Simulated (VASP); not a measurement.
# PrMg3 (Fm-3m) in VASP: single point with PBE

Aim: the single point of PrMg3 with PBE.

Everything below comes from runs of VASP 6.6.1. Logs are shortened: lines on timing, memory, paths and dates and some standing lists are left out, and cuts for length are marked.

## Step 1: Starting point

The structure is cubic, space group Fm-3m (No. 225). Conventional cell: a = 7.388 Å, b = 7.388 Å, c = 7.388 Å, α = 90.00°, β = 90.00°, γ = 90.00°. Pr (site symmetry m-3m) is surrounded by 8 Mg at 3.20 Å. Mg (site symmetry m-3m) is surrounded by 8 Mg at 3.20 Å. Mg (site symmetry -43m) is surrounded by 4 Pr at 3.20 Å and 4 Mg at 3.20 Å.

## Step 2: Single point, PBE, collinear spin, typed start

Input file INCAR:

```
  ALGO = Normal
  EDIFF = 1E-7
  ENCUT = 520
  GGA = PE
  ISIF = 2
  ISMEAR = -1
  ISPIN = 2
  LASPH = T
  LCHARG = F
  LMAXMIX = 6
  LORBIT = 11
  LREAL = F
  LWAVE = F
  MAGMOM = 2 0 0 0
  NBANDS = 22
  NELM = 150
  PREC = Accurate
  SIGMA = 0.05
```

Input file KPOINTS:

```
k-points
0
Gamma
  8 8 8
```

Input file POSCAR:

```
PrMg3
1.0
    0.0000000000      3.6940000000      3.6940000000
    3.6940000000      0.0000000000      3.6940000000
    3.6940000000      3.6940000000      0.0000000000
Pr Mg
1 3
Direct
    0.0000000000      0.0000000000      0.0000000000
    0.5000000000      0.5000000000      0.5000000000
    0.2500000000      0.2500000000      0.2500000000
    0.7500000000      0.7500000000      0.7500000000
```

Potentials or basis: VASP PAW PBE potentials, release 64 (Pr, Mg).

Run with:

```
cat potpaw_PBE.64/Pr/POTCAR potpaw_PBE.64/Mg/POTCAR > POTCAR
mpirun -np 1 vasp_std > vasp.out
```

OUTCAR:

```text
EDIFF = 1E-7
   ENCUT = 520
   GGA = PE
   ISIF = 2
   ISMEAR = -1
   ISPIN = 2
   LASPH = T
   LORBIT = 11
   LREAL = F
   NELM = 150
   PREC = Accurate

 ion  position               nearest neighbor table
   1  0.000  0.000  0.000-   4 3.20   4 3.20   4 3.20   3 3.20   4 3.20   3 3.20   3 3.20   3 3.20

   2  0.500  0.500  0.500-   3 3.20   3 3.20   3 3.20   3 3.20   4 3.20   4 3.20   4 3.20   4 3.20

   3  0.250  0.250  0.250-   1 3.20   1 3.20   1 3.20   1 3.20   2 3.20   2 3.20   2 3.20   2 3.20

   4  0.750  0.750  0.750-   2 3.20   2 3.20   2 3.20   1 3.20   2 3.20   1 3.20   1 3.20   1 3.20

  LATTYP: Found a face centered cubic cell.
 ALAT       =     7.3880000000

  Lattice vectors:

 A1 = (   0.0000000000,   3.6940000000,   3.6940000000)
 A2 = (   3.6940000000,   0.0000000000,   3.6940000000)
 A3 = (   3.6940000000,   3.6940000000,   0.0000000000)

Analysis of symmetry for initial positions (statically):
=====================================================================
 Subroutine PRICEL returns:
 Original cell was already a primitive cell.

 Routine SETGRP: Setting up the symmetry group for a
 face centered cubic supercell.

 Subroutine GETGRP returns: Found 48 space group operations
 (whereof 48 operations were pure point group operations)
 out of a pool of 48 trial point group operations.

The static configuration has the point symmetry O_h .

Analysis of symmetry for dynamics (positions and initial velocities):
=====================================================================
 Subroutine PRICEL returns:
 Original cell was already a primitive cell.

 Routine SETGRP: Setting up the symmetry group for a
 face centered cubic supercell.

 Subroutine GETGRP returns: Found 48 space group operations
 (whereof 48 operations were pure point group operations)
 out of a pool of 48 trial point group operations.

The dynamic configuration has the point symmetry O_h .

Analysis of structural, dynamic, and magnetic symmetry:
=====================================================================
 Subroutine PRICEL returns:
 Original cell was already a primitive cell.

 Routine SETGRP: Setting up the symmetry group for a
 face centered cubic supercell.

 Subroutine GETGRP returns: Found 48 space group operations
 (whereof 48 operations were pure point group operations)
 out of a pool of 48 trial point group operations.

The overall configuration has the point symmetry O_h .

 Subroutine INISYM returns: Found 48 space group operations
 (whereof 48 operations are pure point group operations),
 and found     1 'primitive' translations

----------------------------------------------------------------------------------------

                                     Primitive cell

  volume of cell :     100.8140

  direct lattice vectors                    reciprocal lattice vectors
     0.000000000  3.694000000  3.694000000    -0.135354629  0.135354629  0.135354629
     3.694000000  0.000000000  3.694000000     0.135354629 -0.135354629  0.135354629
     3.694000000  3.694000000  0.000000000     0.135354629  0.135354629 -0.135354629

  length of vectors
     5.224104899  5.224104899  5.224104899     0.234441095  0.234441095  0.234441095

  position of ions in fractional coordinates (direct lattice)
     0.000000000  0.000000000  0.000000000
     0.500000000  0.500000000  0.500000000
     0.250000000  0.250000000  0.250000000
     0.750000000  0.750000000  0.750000000

  ion indices of the primitive-cell ions
   primitive index   ion index
                 1           1
                 2           2
                 3           3
                 4           4

----------------------------------------------------------------------------------------

 KPOINTS: k-points

Automatic generation of k-mesh.
 Grid dimensions read from file:
 generate k-points for:    8    8    8

 Generating k-lattice:

  Cartesian coordinates                     Fractional coordinates (reciprocal lattice)
    -0.016919329  0.016919329  0.016919329     0.125000000  0.000000000  0.000000000
     0.016919329 -0.016919329  0.016919329     0.000000000  0.125000000  0.000000000
     0.016919329  0.016919329 -0.016919329     0.000000000  0.000000000  0.125000000

  Length of vectors
     0.029305137  0.029305137  0.029305137

  Shift w.r.t. Gamma in fractional coordinates (k-lattice)
     0.000000000  0.000000000  0.000000000

 Subroutine IBZKPT returns following result:
 ===========================================

 Found     29 irreducible k-points:

 Following reciprocal coordinates:
            Coordinates               Weight
  0.000000  0.000000  0.000000      1.000000
  0.125000  0.000000  0.000000      8.000000
  0.250000  0.000000  0.000000      8.000000
  0.375000  0.000000  0.000000      8.000000
  0.500000  0.000000  0.000000      4.000000
  0.125000  0.125000  0.000000      6.000000
[... 16 lines left out ...]
  0.500000  0.250000  0.125000     48.000000
 -0.375000  0.250000  0.125000     24.000000
 [... further k-points ...]
   k-points           NKPTS =     29   k-points in BZ     NKDIM =     29   number of bands    NBANDS=     22
   number of dos      NEDOS =    301   number of ions     NIONS =      4
   total plane-waves  NPLWV =  64000
   dimension x,y,z NGX =    40 NGY =   40 NGZ =   40
   dimension x,y,z NGXF=    80 NGYF=   80 NGZF=   80
   ions per type =               1   3
   NGX,Y,Z   is equivalent  to a cutoff of  12.73, 12.73, 12.73 a.u.
   NGXF,Y,Z  is equivalent  to a cutoff of  25.46, 25.46, 25.46 a.u.
 SYSTEM =  unknown system
   PREC   = accura    normal or accurate (medium, high low for compatibility)
   ISTART =      0    job   : 0-new  1-cont  2-samecut
   ICHARG =      2    charge: 1-file 2-atom 10-const
   ISPIN  =      2    spin polarized calculation?
   LNONCOLLINEAR =      F non collinear calculations
   LSORBIT =      F    spin-orbit coupling
   LASPH  =      T    aspherical Exc in radial PAW
   ENCUT  =  520.0 eV  38.22 Ry    6.18 a.u.   9.71  9.71  9.71*2*pi/ulx,y,z
   NELM   =    150;   NELMIN=  2; NELMDL= -5     # of ELM steps
   EDIFF  = 0.1E-06   stopping-criterion for ELM
   LREAL  =      F    real-space projection
   EDIFFG = 0.1E-05   stopping-criterion for IOM
   NSW    =      0    number of steps for IOM
   IBRION =     -1    ionic relax: 0-MD 1-quasi-New 2-CG
   NFREE  =      0    steps in history (QN), initial steepest desc. (CG)
   ISIF   =      2    stress and relaxation
   ISYM   =      2    0-nonsym 1-usesym 2-fastsym
   POTIM  = 0.5000    time-step for ionic-motion
   TEBEG  =    0.0;   TEEND  =   0.0 temperature during run
   PSTRESS=    0.0 pullay stress
   NELECT =      19.0000    total number of electrons
   NUPDOWN=      -1.0000    fix difference up-down
   EMIN   =  10.00;   EMAX   =-10.00  energy-range for DOS
   EFERMI =   0.00;   METHOD = LEGACY
   ISMEAR =    -1;   SIGMA  =   0.05  broadening in eV -4-tet -1-fermi 0-gaus
   EFERMI_NEDOS =   21; number of points for ismear=-14 and -15
   IALGO  =     38    algorithm
   IMIX   =      4    mixing-type and parameters
     AMIX     =   0.40;   BMIX     =  1.00
     AMIX_MAG =   1.60;   BMIX_MAG =  1.00
  volume/ion in A,a.u.               =      25.20       170.08
  Fermi-wavevector in a.u.,A,eV,Ry     =   0.938611  1.773718 11.986614  0.880991
  Thomas-Fermi vector in A             =   2.065841
   LORBIT       =     11    0 simple, 1 ext, 2 COOP (PROOUT), +10 PAW based schemes
   GGA     = PE    functional components
   LHFCALC =     F    Hartree Fock is set to
   AEXX    =    0.0000 exact exchange contribution
   IVDW    =     0    specifies the selected vdW correction
   LEPSILON=     F    determine dielectric tensor
   LRPA    =     F    only Hartree local field effects (RPA)
 spin polarized calculation
  energy-cutoff  :      520.00
  volume of cell :      100.81
 maximum number of plane-waves:      2733
   NGX = 19   NGY = 19   NGZ = 19

 number of electron      18.9999998 magnetization       2.3679755

 Free energy of the ion-electron system (eV)
  ---------------------------------------------------
  ext. energy  EPLUGINS =         0.00000000
  ---------------------------------------------------
  free energy    TOTEN  =       -10.48875028 eV

  energy without entropy =      -10.44092875  energy(sigma->0) =      -10.46483951

 E-fermi :   3.7771     XC(G=0):  -9.0587

 val. band max:        3.7676137819   @ k =  -0.1250   0.1250   0.0000
 cond. band min:       3.7802831201   @ k =   0.5000   0.3750   0.1250
 fundamental gap:      0.0126693381
 Fermi energy:         3.7770561418

 spin component 1

 k-point     1 :       0.0000    0.0000    0.0000
  band No.  band energies     occupation
      1     -32.1704      1.00000
      2     -14.2559      1.00000
      3     -14.2559      1.00000
      4     -14.2558      1.00000
      5      -2.1773      1.00000
      6       2.9967      1.00000
[... 550 lines left out ...]
      5       0.2879      1.00000
      6       0.2993      1.00000
[... 13 lines left out ...]
     20       6.5821      0.00000
     21       7.0055      0.00000

 [... further k-points ...]

 spin component 2

 k-point     1 :       0.0000    0.0000    0.0000
  band No.  band energies     occupation
      1     -31.1394      1.00000
      2     -13.4976      1.00000
      3     -13.4976      1.00000
      4     -13.4976      1.00000
      5      -2.1219      1.00000
      6       3.1957      0.99999
[... 550 lines left out ...]
      5       0.3265      1.00000
      6       0.3923      1.00000
[... 13 lines left out ...]
     20       6.8975      0.00000
     21       7.2116      0.00000

 [... further k-points ...]

 [bands above 21 left out]

------------------------ aborting loop because EDIFF is reached ----------------------------------------

  FORCE on cell =-STRESS in cart. coord.  units (eV):
  Direction    XX          YY          ZZ          XY          YZ          ZX
  --------------------------------------------------------------------------------------
  -------------------------------------------------------------------------------------
  Total        0.4654232      0.4654232      0.4654232      0.0000000      0.0000000      0.0000000
  in kB        7.3966986      7.3966986      7.3966986      0.0000000      0.0000000      0.0000000
  external PRESSURE =       7.3966986 kB  Pullay stress =       0.0000000 kB

 VOLUME and BASIS-vectors are now :
 -----------------------------------------------------------------------------
  energy-cutoff  :      520.00
  volume of cell :      100.81
      direct lattice vectors                 reciprocal lattice vectors
     0.000000000  3.694000000  3.694000000    -0.135354629  0.135354629  0.135354629
     3.694000000  0.000000000  3.694000000     0.135354629 -0.135354629  0.135354629
     3.694000000  3.694000000  0.000000000     0.135354629  0.135354629 -0.135354629

 POSITION                                       TOTAL-FORCE (eV/Angst)
 -----------------------------------------------------------------------------------
      0.00000      0.00000      0.00000        -0.000000      0.000000     -0.000000
      3.69400      3.69400      3.69400        -0.000000      0.000000     -0.000000
      1.84700      1.84700      1.84700        -0.000000     -0.000000     -0.000000
      5.54100      5.54100      5.54100         0.000000      0.000000      0.000000
 -----------------------------------------------------------------------------------
    total drift:                               -0.000000      0.000000     -0.000000

  FREE ENERGIE OF THE ION-ELECTRON SYSTEM (eV)
  ---------------------------------------------------
  free  energy   TOTEN  =       -10.4887502765 eV

  energy  without entropy=      -10.4409287481  energy(sigma->0) =      -10.46483951

 total charge

# of ion       s       p       d       f       tot
--------------------------------------------------
    1        1.963   5.315   0.583   2.197  10.059
    2        0.194   0.135   0.010   0.000   0.338
    3        0.236   0.130   0.010   0.000   0.376
    4        0.236   0.130   0.010   0.000   0.376
--------------------------------------------------
tot          2.630   5.710   0.614   2.197  11.150

 magnetization (x)

# of ion       s       p       d       f       tot
--------------------------------------------------
    1       -0.018  -0.044   0.046   2.147   2.132
    2       -0.003  -0.005   0.001   0.000  -0.008
    3       -0.002   0.001   0.001   0.000   0.000
    4       -0.002   0.001   0.001   0.000   0.000
--------------------------------------------------
tot         -0.025  -0.048   0.049   2.147   2.124
```

Wall time 3.2 min (1 thread of Intel Xeon 6975P-C (Granite Rapids), shared host); peak memory 0.35 GiB.

Results:

```
Free energy                                           : -10.4888 eV
Pressure                                              : 0.7 GPa
Band gap on the k mesh                                : none (metal or under the smearing width)
Net moment                                            : 2.37 μB per cell
Site moments                                          : Pr +2.13; Mg -0.01, +0.00 μB
Valence electrons inside the program's atomic spheres : Pr 10.06; Mg 0.34, 0.38
```

Caveat: the magnetic or orbital state may not be the lowest; spin-orbit coupling is left out, which moves the levels of the heavy elements; without U or exact exchange the f levels are misplaced, which can shift volumes. The state reached can hang on the start; a lower one may exist.
